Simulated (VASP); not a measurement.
# CeZn2Ni (P4/mmm) in VASP: reference runs, part 2 of 3

VASP 6.6.1. Earlier steps stand in the parts before.

**3. Single point, PBE, collinear spin, ferromagnetic start (atoms moved at random, drawn with an rms of 0.05 Å)**

INCAR

```
SYSTEM = CeZn2Ni
  ALGO = Normal
  EDIFF = 1E-7
  ENCUT = 520
  GGA = PE
  ISIF = 2
  ISMEAR = -1
  ISPIN = 2
  LASPH = .True.
  LCHARG = .True.
  LELF = .True.
  LMAXMIX = 6
  LORBIT = 11
  LREAL = .False.
  LVHAR = .True.
  LWAVE = .False.
  MAGMOM = 1 0 0 1
  NBANDS = 35
  NELM = 120
  PREC = Accurate
  SIGMA = 0.05
```

KPOINTS

```
k-points
0
Gamma
  7 7 6
  0 0 0
```

POSCAR

```
CeZn2Ni
1.0
    3.8643900000      0.0000000000      0.0000000000
    0.0000000000      3.8643900000      0.0000000000
    0.0000000000      0.0000000000      4.9192680000
Ce Zn Ni
1 2 1
Direct
   -0.0039440000      0.0034280000      0.0058110000
   -0.0021130000      0.5103360000      0.4986000000
    0.4985250000      0.0063490000      0.5031180000
    0.5104520000      0.5105040000      0.0037880000
```

Potentials or basis: VASP PAW PBE potentials, release 64 (Ce, Zn, Ni).

Launch:

```console
$ cat potpaw_PBE.64/Ce/POTCAR potpaw_PBE.64/Zn/POTCAR potpaw_PBE.64/Ni/POTCAR > POTCAR
$ mpirun -np 1 vasp_std > vasp.out
```

OUTCAR:

```text
SYSTEM = CeZn2Ni
   EDIFF = 1E-7
   ENCUT = 520
   GGA = PE
   ISIF = 2
   ISMEAR = -1
   ISPIN = 2
   LASPH = .True.
   LORBIT = 11
   LREAL = .False.
   NELM = 120
   PREC = Accurate

 ion  position               nearest neighbor table
   1  0.996  0.003  0.006-   4 2.67   4 2.71   4 2.75   4 2.79   2 3.08   3 3.11
   2  0.998  0.510  0.499-   3 2.72   3 2.72   3 2.74   3 2.75   1 3.08
   3  0.499  0.006  0.503-   2 2.72   2 2.72   2 2.74   2 2.75   1 3.11
   4  0.510  0.511  0.004-   1 2.67   1 2.71   1 2.75   1 2.79

  LATTYP: Found a simple tetragonal cell.
 ALAT       =     3.8643900000
[... 2056 lines left out ...]
     0.000000000  3.864390000  0.000000000     0.000000000  0.258773053  0.000000000
     0.000000000  0.000000000  4.919268000     0.000000000  0.000000000  0.203282277

 POSITION                                       TOTAL-FORCE (eV/Angst)
 -----------------------------------------------------------------------------------
      3.84915      0.01325      0.02859         0.185919      0.128649     -0.181753
      3.85622      1.97214      2.45275        -0.021827     -0.077866      0.110881
      1.92650      0.02454      2.47497        -0.020560      0.023264      0.051760
      1.97259      1.97279      0.01863        -0.143533     -0.074047      0.019113
 -----------------------------------------------------------------------------------
    total drift:                               -0.000317      0.000478      0.000021

  FREE ENERGIE OF THE ION-ELECTRON SYSTEM (eV)
  ---------------------------------------------------
  free  energy   TOTEN  =       -14.0335526180 eV

  energy  without entropy=      -13.9896052001  energy(sigma->0) =      -14.01157891

 total charge

# of ion       s       p       d       f       tot
--------------------------------------------------
    1        2.064   5.660   1.066   0.983   9.772
    2        0.674   0.352   9.719   0.000  10.746
    3        0.674   0.352   9.719   0.000  10.745
    4        0.566   0.254   8.370   0.000   9.191
--------------------------------------------------
tot          3.978   6.619  28.875   0.983  40.454

 magnetization (x)

# of ion       s       p       d       f       tot
--------------------------------------------------
    1       -0.000  -0.000   0.000   0.000   0.000
    2       -0.000  -0.000   0.000   0.000  -0.000
    3       -0.000  -0.000   0.000   0.000  -0.000
    4       -0.000   0.000  -0.000   0.000  -0.000
--------------------------------------------------
tot         -0.000   0.000  -0.000   0.000   0.000
```

stdout:

```text
POSCAR found type information on POSCAR CeZnNi
 POSCAR found :  3 types and       4 ions
 scaLAPACK will be used
 LDA part: xc-table for (Slater+PW92), standard interpolation
 POSCAR, INCAR and KPOINTS ok, starting setup
 FFT: planning ... GRIDC
 FFT: planning ... GRID_SOFT
 FFT: planning ... GRID
 WAVECAR not read
 entering main loop
```

Wall time 24 min (1 thread of Intel Xeon 6975P-C (Granite Rapids), shared host); peak memory 0.71 GiB.

What came out:

```
Free energy                                           : -14.0336 eV
Pressure                                              : 0.6 GPa
Largest force                                         : 0.290 eV/Å
Band gap on the k mesh                                : none (metal or under the smearing width)
Net moment                                            : 0.00 μB per cell
Valence electrons inside the program's atomic spheres : Ce 9.77; Zn 10.75, 10.74; Ni 9.19
```

Forces on the atoms (eV/Å):
```
Ce   0.186  0.129 -0.182
Zn  -0.022 -0.078  0.111
Zn  -0.021  0.023  0.052
Ni  -0.144 -0.074  0.019
```

Levels at points of the mesh, in eV from the Fermi level:
Spin up:
| k point | band 19 | band 20 | band 21 | band 22 | band 23 | band 24 | band 25 | band 26 | band 27 | band 28 |
| --- | --- | --- | --- | --- | --- | --- | --- | --- | --- | --- |
| (0.00, 0.00, 0.00) | -1.80 | -1.80 | -0.65 | -0.48 | 0.16 | 0.24 | 0.24 | 0.28 | 0.29 | 0.45 |
| (0.00, 0.00, 0.50) | -2.11 | -2.10 | -1.92 | 0.06 | 0.24 | 0.30 | 0.30 | 0.45 | 0.49 | 0.49 |
Spin down:
```tsv
k point	band 20	band 21	band 22	band 23	band 24	band 25	band 26	band 27
(0.00, 0.00, 0.00)	-1.80	-0.65	-0.48	0.16	0.24	0.24	0.28	0.29
(0.00, 0.00, 0.50)	-2.10	-1.92	0.06	0.24	0.30	0.30	0.46	0.49
```

Caveat: the magnetic or orbital state may not be the lowest; spin-orbit coupling is left out, which moves the levels of the heavy elements; without U or exact exchange the f levels are misplaced, which can close gaps and shift moments and volumes. The state reached can hang on the start; a lower one may exist.

**4. Equation of state, PBE, collinear spin, ferromagnetic start, 17.26 Å³/atom (volume scaled by 0.94)**

INCAR

```
ALGO     = Normal         # electronic algorithm
EDIFF    = 1E-7           # SCF threshold, eV
ENCUT    = 520            # plane-wave cutoff, eV
GGA      = PE             # functional
ISIF     = 2              # what is computed and relaxed
ISMEAR   = -1             # smearing method
ISPIN    = 2              # spin polarisation
LASPH    = T              # aspherical terms in the spheres
LCHARG   = F              # write CHGCAR
LMAXMIX  = 6              # l up to which the mixer works
LORBIT   = 11             # projections on sites
LREAL    = F              # projectors in reciprocal space
LWAVE    = F              # write WAVECAR
MAGMOM   = 1 0 0 1        # initial moments
NBANDS   = 35             # bands
NELM     = 120            # most SCF steps
PREC     = Accurate       # precision mode
SIGMA    = 0.05           # smearing width, eV
```

KPOINTS

```
k-points
0
Gamma
  7 7 6
```

POSCAR

```
CeZn2Ni
1.0
    3.7855027627      0.0000000000      0.0000000000
    0.0000000000      3.7855027627      0.0000000000
    0.0000000000      0.0000000000      4.8188465978
Ce Zn Ni
1 2 1
Direct
    0.0000000000      0.0000000000      0.0000000000
    0.0000000000      0.5000000000      0.5000000000
    0.5000000000      0.0000000000      0.5000000000
    0.5000000000      0.5000000000      0.0000000000
```

Launch:

```console
$ cat potpaw_PBE.64/Ce/POTCAR potpaw_PBE.64/Zn/POTCAR potpaw_PBE.64/Ni/POTCAR > POTCAR
$ mpirun -np 1 vasp_std > vasp.out
```

Wall time 2.4 min (1 thread of Intel Xeon 6975P-C (Granite Rapids), shared host); peak memory 0.32 GiB.

It converged, with:

- Free energy: -13.9554 eV
- Pressure: 5.9 GPa
- Band gap on the k mesh: none (metal or under the smearing width)
- Net moment: 0.00 μB per cell
- Valence electrons inside the program's atomic spheres: Ce 9.86; Zn 10.79; Ni 9.25

Caveat: the magnetic or orbital state may not be the lowest; spin-orbit coupling is left out, which moves the levels of the heavy elements; without U or exact exchange the f levels are misplaced, which can close gaps and shift moments and volumes.

**5. Equation of state, PBE, collinear spin, ferromagnetic start, 17.63 Å³/atom (volume scaled by 0.96)**

INCAR

```
PREC = Accurate
ENCUT = 520
EDIFF = 1E-7
ISMEAR = -1
SIGMA = 0.05
LREAL = False
LASPH = True
NELM = 100
ALGO = Normal
ISIF = 2
LWAVE = False
LCHARG = False
ISPIN = 2
MAGMOM = 1 0 0 1
LORBIT = 11
LMAXMIX = 6
GGA = PE
NBANDS = 35
```

KPOINTS

```
Automatic mesh
0
Gamma
  7 7 6
```

POSCAR

```
CeZn2Ni
1.0
    3.8121621112      0.0000000000      0.0000000000
    0.0000000000      3.8121621112      0.0000000000
    0.0000000000      0.0000000000      4.8527832554
Ce Zn Ni
1 2 1
Direct
    0.0000000000      0.0000000000      0.0000000000
    0.0000000000      0.5000000000      0.5000000000
    0.5000000000      0.0000000000      0.5000000000
    0.5000000000      0.5000000000      0.0000000000
```

Launch:

```console
$ cat potpaw_PBE.64/Ce/POTCAR potpaw_PBE.64/Zn/POTCAR potpaw_PBE.64/Ni/POTCAR > POTCAR
$ mpirun -np 1 vasp_std > vasp.out
```

Wall time 2.6 min (1 thread of Intel Xeon 6975P-C (Granite Rapids), shared host); peak memory 0.32 GiB.

Results (log left out):

```yaml
Free_energy: -14.0008 eV
Pressure: 3.9 GPa
Band_gap_on_the_k_mesh: none (metal or under the smearing width)
Net_moment: 0.00 μB per cell
Valence_electrons_inside_the_program's_atomic_spheres: Ce 9.83; Zn 10.78; Ni 9.23
```

Caveat: the magnetic or orbital state may not be the lowest; spin-orbit coupling is left out, which moves the levels of the heavy elements; without U or exact exchange the f levels are misplaced, which can close gaps and shift moments and volumes.

**6. Equation of state, PBE, collinear spin, ferromagnetic start, 18.00 Å³/atom (volume scaled by 0.98)**

INCAR

```
SYSTEM = CeZn2Ni
ALGO = Normal ; EDIFF = 1E-7
ENCUT = 520 ; GGA = PE
ISIF = 2 ; ISMEAR = -1
ISPIN = 2 ; LASPH = .True.
LCHARG = .False. ; LMAXMIX = 6
LORBIT = 11 ; LREAL = .False.
LWAVE = .False. ; MAGMOM = 1 0 0 1
NBANDS = 35 ; NELM = 100
PREC = Accurate ; SIGMA = 0.05
```

KPOINTS

```
k-points
0
Gamma
  7 7 6
  0 0 0
```

POSCAR

```
CeZn2Ni
1.0
    3.8384537152      0.0000000000      0.0000000000
    0.0000000000      3.8384537152      0.0000000000
    0.0000000000      0.0000000000      4.8862517837
Ce Zn Ni
1 2 1
Direct
    0.0000000000      0.0000000000      0.0000000000
    0.0000000000      0.5000000000      0.5000000000
    0.5000000000      0.0000000000      0.5000000000
    0.5000000000      0.5000000000      0.0000000000
```

Potentials or basis: VASP PAW PBE potentials, release 64 (Ce, Zn, Ni).

Launch:

```console
$ cat potpaw_PBE.64/Ce/POTCAR potpaw_PBE.64/Zn/POTCAR potpaw_PBE.64/Ni/POTCAR > POTCAR
$ mpirun -np 1 vasp_std > vasp.out
```

Wall time 3.5 min (1 thread of Intel Xeon 6975P-C (Granite Rapids), shared host); peak memory 0.33 GiB.

It converged, with:

- Free energy: -14.0290 eV
- Pressure: 2.1 GPa
- Band gap on the k mesh: none (metal or under the smearing width)
- Net moment: 0.00 μB per cell
- Valence electrons inside the program's atomic spheres: Ce 9.80; Zn 10.76; Ni 9.21

Caveat: the magnetic or orbital state may not be the lowest; spin-orbit coupling is left out, which moves the levels of the heavy elements; without U or exact exchange the f levels are misplaced, which can close gaps and shift moments and volumes.

**7. Equation of state, PBE, collinear spin, ferromagnetic start, 18.73 Å³/atom (volume scaled by 1.02)**

INCAR

```
ALGO = Normal
EDIFF = 1E-7
ENCUT = 520
GGA = PE
ISIF = 2
ISMEAR = -1
ISPIN = 2
LASPH = T
LCHARG = F
LMAXMIX = 6
LORBIT = 11
LREAL = F
LWAVE = F
MAGMOM = 1 0 0 1
NBANDS = 35
NELM = 150
PREC = Accurate
SIGMA = 0.05
```

KPOINTS

```
k-points
0
Gamma
  7 7 6
```

POSCAR

```
CeZn2Ni
1.0
    3.8899827326      0.0000000000      0.0000000000
    0.0000000000      3.8899827326      0.0000000000
    0.0000000000      0.0000000000      4.9518468832
Ce Zn Ni
1 2 1
Direct
    0.0000000000      0.0000000000      0.0000000000
    0.0000000000      0.5000000000      0.5000000000
    0.5000000000      0.0000000000      0.5000000000
    0.5000000000      0.5000000000      0.0000000000
```

Potentials or basis: VASP PAW PBE potentials, release 64 (Ce, Zn, Ni).

Launch:

```console
$ cat potpaw_PBE.64/Ce/POTCAR potpaw_PBE.64/Zn/POTCAR potpaw_PBE.64/Ni/POTCAR > POTCAR
$ mpirun -np 1 vasp_std > vasp.out
```

OUTCAR:

```text
EDIFF = 1E-7
   ENCUT = 520
   GGA = PE
   ISIF = 2
   ISMEAR = -1
   ISPIN = 2
   LASPH = T
   LORBIT = 11
   LREAL = F
   NELM = 150
   PREC = Accurate

 Found     40 irreducible k-points:

 Following reciprocal coordinates:
            Coordinates               Weight
  0.000000  0.000000  0.000000      1.000000
  0.142857  0.000000  0.000000      4.000000
  0.285714  0.000000  0.000000      4.000000
  0.428571  0.000000  0.000000      4.000000
  0.142857  0.142857  0.000000      4.000000
  0.285714  0.142857  0.000000      8.000000
[... 554 lines left out ...]
     0.000000000  3.889982733  0.000000000     0.000000000  0.257070550  0.000000000
     0.000000000  0.000000000  4.951846883     0.000000000  0.000000000  0.201944855

 POSITION                                       TOTAL-FORCE (eV/Angst)
 -----------------------------------------------------------------------------------
      0.00000      0.00000      0.00000         0.000000      0.000000      0.000000
      0.00000      1.94499      2.47592         0.000000      0.000000      0.000000
      1.94499      0.00000      2.47592         0.000000      0.000000      0.000000
      1.94499      1.94499      0.00000         0.000000      0.000000      0.000000
 -----------------------------------------------------------------------------------
    total drift:                                0.000000      0.000000     -0.000000

  FREE ENERGIE OF THE ION-ELECTRON SYSTEM (eV)
  ---------------------------------------------------
  free  energy   TOTEN  =       -14.0413821216 eV

  energy  without entropy=      -13.9954925556  energy(sigma->0) =      -14.01843734

 total charge

# of ion       s       p       d       f       tot
--------------------------------------------------
    1        2.062   5.663   1.037   0.982   9.744
    2        0.671   0.342   9.719   0.000  10.732
    3        0.671   0.342   9.719   0.000  10.732
    4        0.560   0.244   8.366   0.000   9.171
--------------------------------------------------
tot          3.964   6.591  28.841   0.982  40.378

 magnetization (x)

# of ion       s       p       d       f       tot
--------------------------------------------------
    1        0.000   0.000   0.001   0.010   0.011
    2       -0.000   0.000   0.000   0.000   0.000
    3       -0.000   0.000   0.000   0.000   0.000
    4        0.000   0.000  -0.001   0.000  -0.001
--------------------------------------------------
tot          0.000   0.000  -0.000   0.010   0.010
```

OSZICAR:

```text
N       E                     dE             d eps       ncg     rms          rms(c)
DAV:   1     0.330380146980E+03    0.33038E+03   -0.20139E+04  5608   0.189E+03
DAV:   2     0.332564328756E+02   -0.29712E+03   -0.26789E+03  6043   0.329E+02
DAV:   3    -0.143001725676E+02   -0.47557E+02   -0.44273E+02  5912   0.139E+02
[... 47 lines left out ...]
DAV:  51    -0.140413815297E+02   -0.29655E-06   -0.28744E-06  8638   0.143E-02    0.115E-03
DAV:  52    -0.140413816983E+02   -0.16862E-06   -0.17205E-06  9353   0.942E-03    0.104E-03
DAV:  53    -0.140413818389E+02   -0.14067E-06   -0.25875E-06  8578   0.136E-02    0.705E-04
DAV:  54    -0.140413819795E+02   -0.14053E-06   -0.22445E-06  9132   0.114E-02    0.790E-04
DAV:  55    -0.140413820611E+02   -0.81582E-07   -0.40180E-06  8742   0.168E-02    0.842E-04
DAV:  56    -0.140413821216E+02   -0.60521E-07   -0.80383E-07  8199   0.498E-03
   1 F= -.14041382E+02 E0= -.14018437E+02  d E =-.458896E-01  mag=     0.0132
```

Wall time 9.8 min (1 thread of Intel Xeon 6975P-C (Granite Rapids), shared host); peak memory 0.36 GiB.

What came out:

- Free energy: -14.0414 eV
- Pressure: -0.8 GPa
- Band gap on the k mesh: none (metal or under the smearing width)
- Net moment: 0.01 μB per cell
- Valence electrons inside the program's atomic spheres: Ce 9.74; Zn 10.73; Ni 9.17

Caveat: the magnetic or orbital state may not be the lowest; spin-orbit coupling is left out, which moves the levels of the heavy elements; without U or exact exchange the f levels are misplaced, which can close gaps and shift moments and volumes.

**8. Equation of state, PBE, collinear spin, ferromagnetic start, 19.10 Å³/atom (volume scaled by 1.04)**

INCAR

```
SYSTEM = CeZn2Ni
PREC     = Accurate       ! precision mode
ENCUT    = 520            ! plane-wave cutoff, eV
EDIFF    = 1E-7           ! SCF threshold, eV
ISMEAR   = -1             ! smearing method
SIGMA    = 0.05           ! smearing width, eV
LREAL    = .FALSE.        ! projectors in reciprocal space
LASPH    = .TRUE.         ! aspherical terms in the spheres
NELM     = 100            ! most SCF steps
ALGO     = Normal         ! electronic algorithm
ISIF     = 2              ! what is computed and relaxed
LWAVE    = .FALSE.        ! write WAVECAR
LCHARG   = .FALSE.        ! write CHGCAR
ISPIN    = 2              ! spin polarisation
MAGMOM   = 1 0 0 1        ! initial moments
LORBIT   = 11             ! projections on sites
LMAXMIX  = 6              ! l up to which the mixer works
GGA      = PE             ! functional
NBANDS   = 35             ! bands
```

KPOINTS

```
regular mesh
0
G
  7 7 6
  0 0 0
```

POSCAR

```
CeZn2Ni
1.0
    3.9152430685      0.0000000000      0.0000000000
    0.0000000000      3.9152430685      0.0000000000
    0.0000000000      0.0000000000      4.9840026341
Ce Zn Ni
1 2 1
Direct
    0.0000000000      0.0000000000      0.0000000000
    0.0000000000      0.5000000000      0.5000000000
    0.5000000000      0.0000000000      0.5000000000
    0.5000000000      0.5000000000      0.0000000000
```

Launch:

```console
$ cat potpaw_PBE.64/Ce/POTCAR potpaw_PBE.64/Zn/POTCAR potpaw_PBE.64/Ni/POTCAR > POTCAR
$ mpirun -np 1 vasp_std > vasp.out
```

It took 7.2 min on 1 thread of Intel Xeon 6975P-C (Granite Rapids), shared host; peak memory 0.36 GiB.

The run converged. Its results:

```
Free energy                                           : -14.0285 eV
Pressure                                              : -2.1 GPa
Band gap on the k mesh                                : none (metal or under the smearing width)
Net moment                                            : 0.00 μB per cell
Valence electrons inside the program's atomic spheres : Ce 9.72; Zn 10.72; Ni 9.15
```

Caveat: the magnetic or orbital state may not be the lowest; spin-orbit coupling is left out, which moves the levels of the heavy elements; without U or exact exchange the f levels are misplaced, which can close gaps and shift moments and volumes.

(Continued in part 3 of 3.)
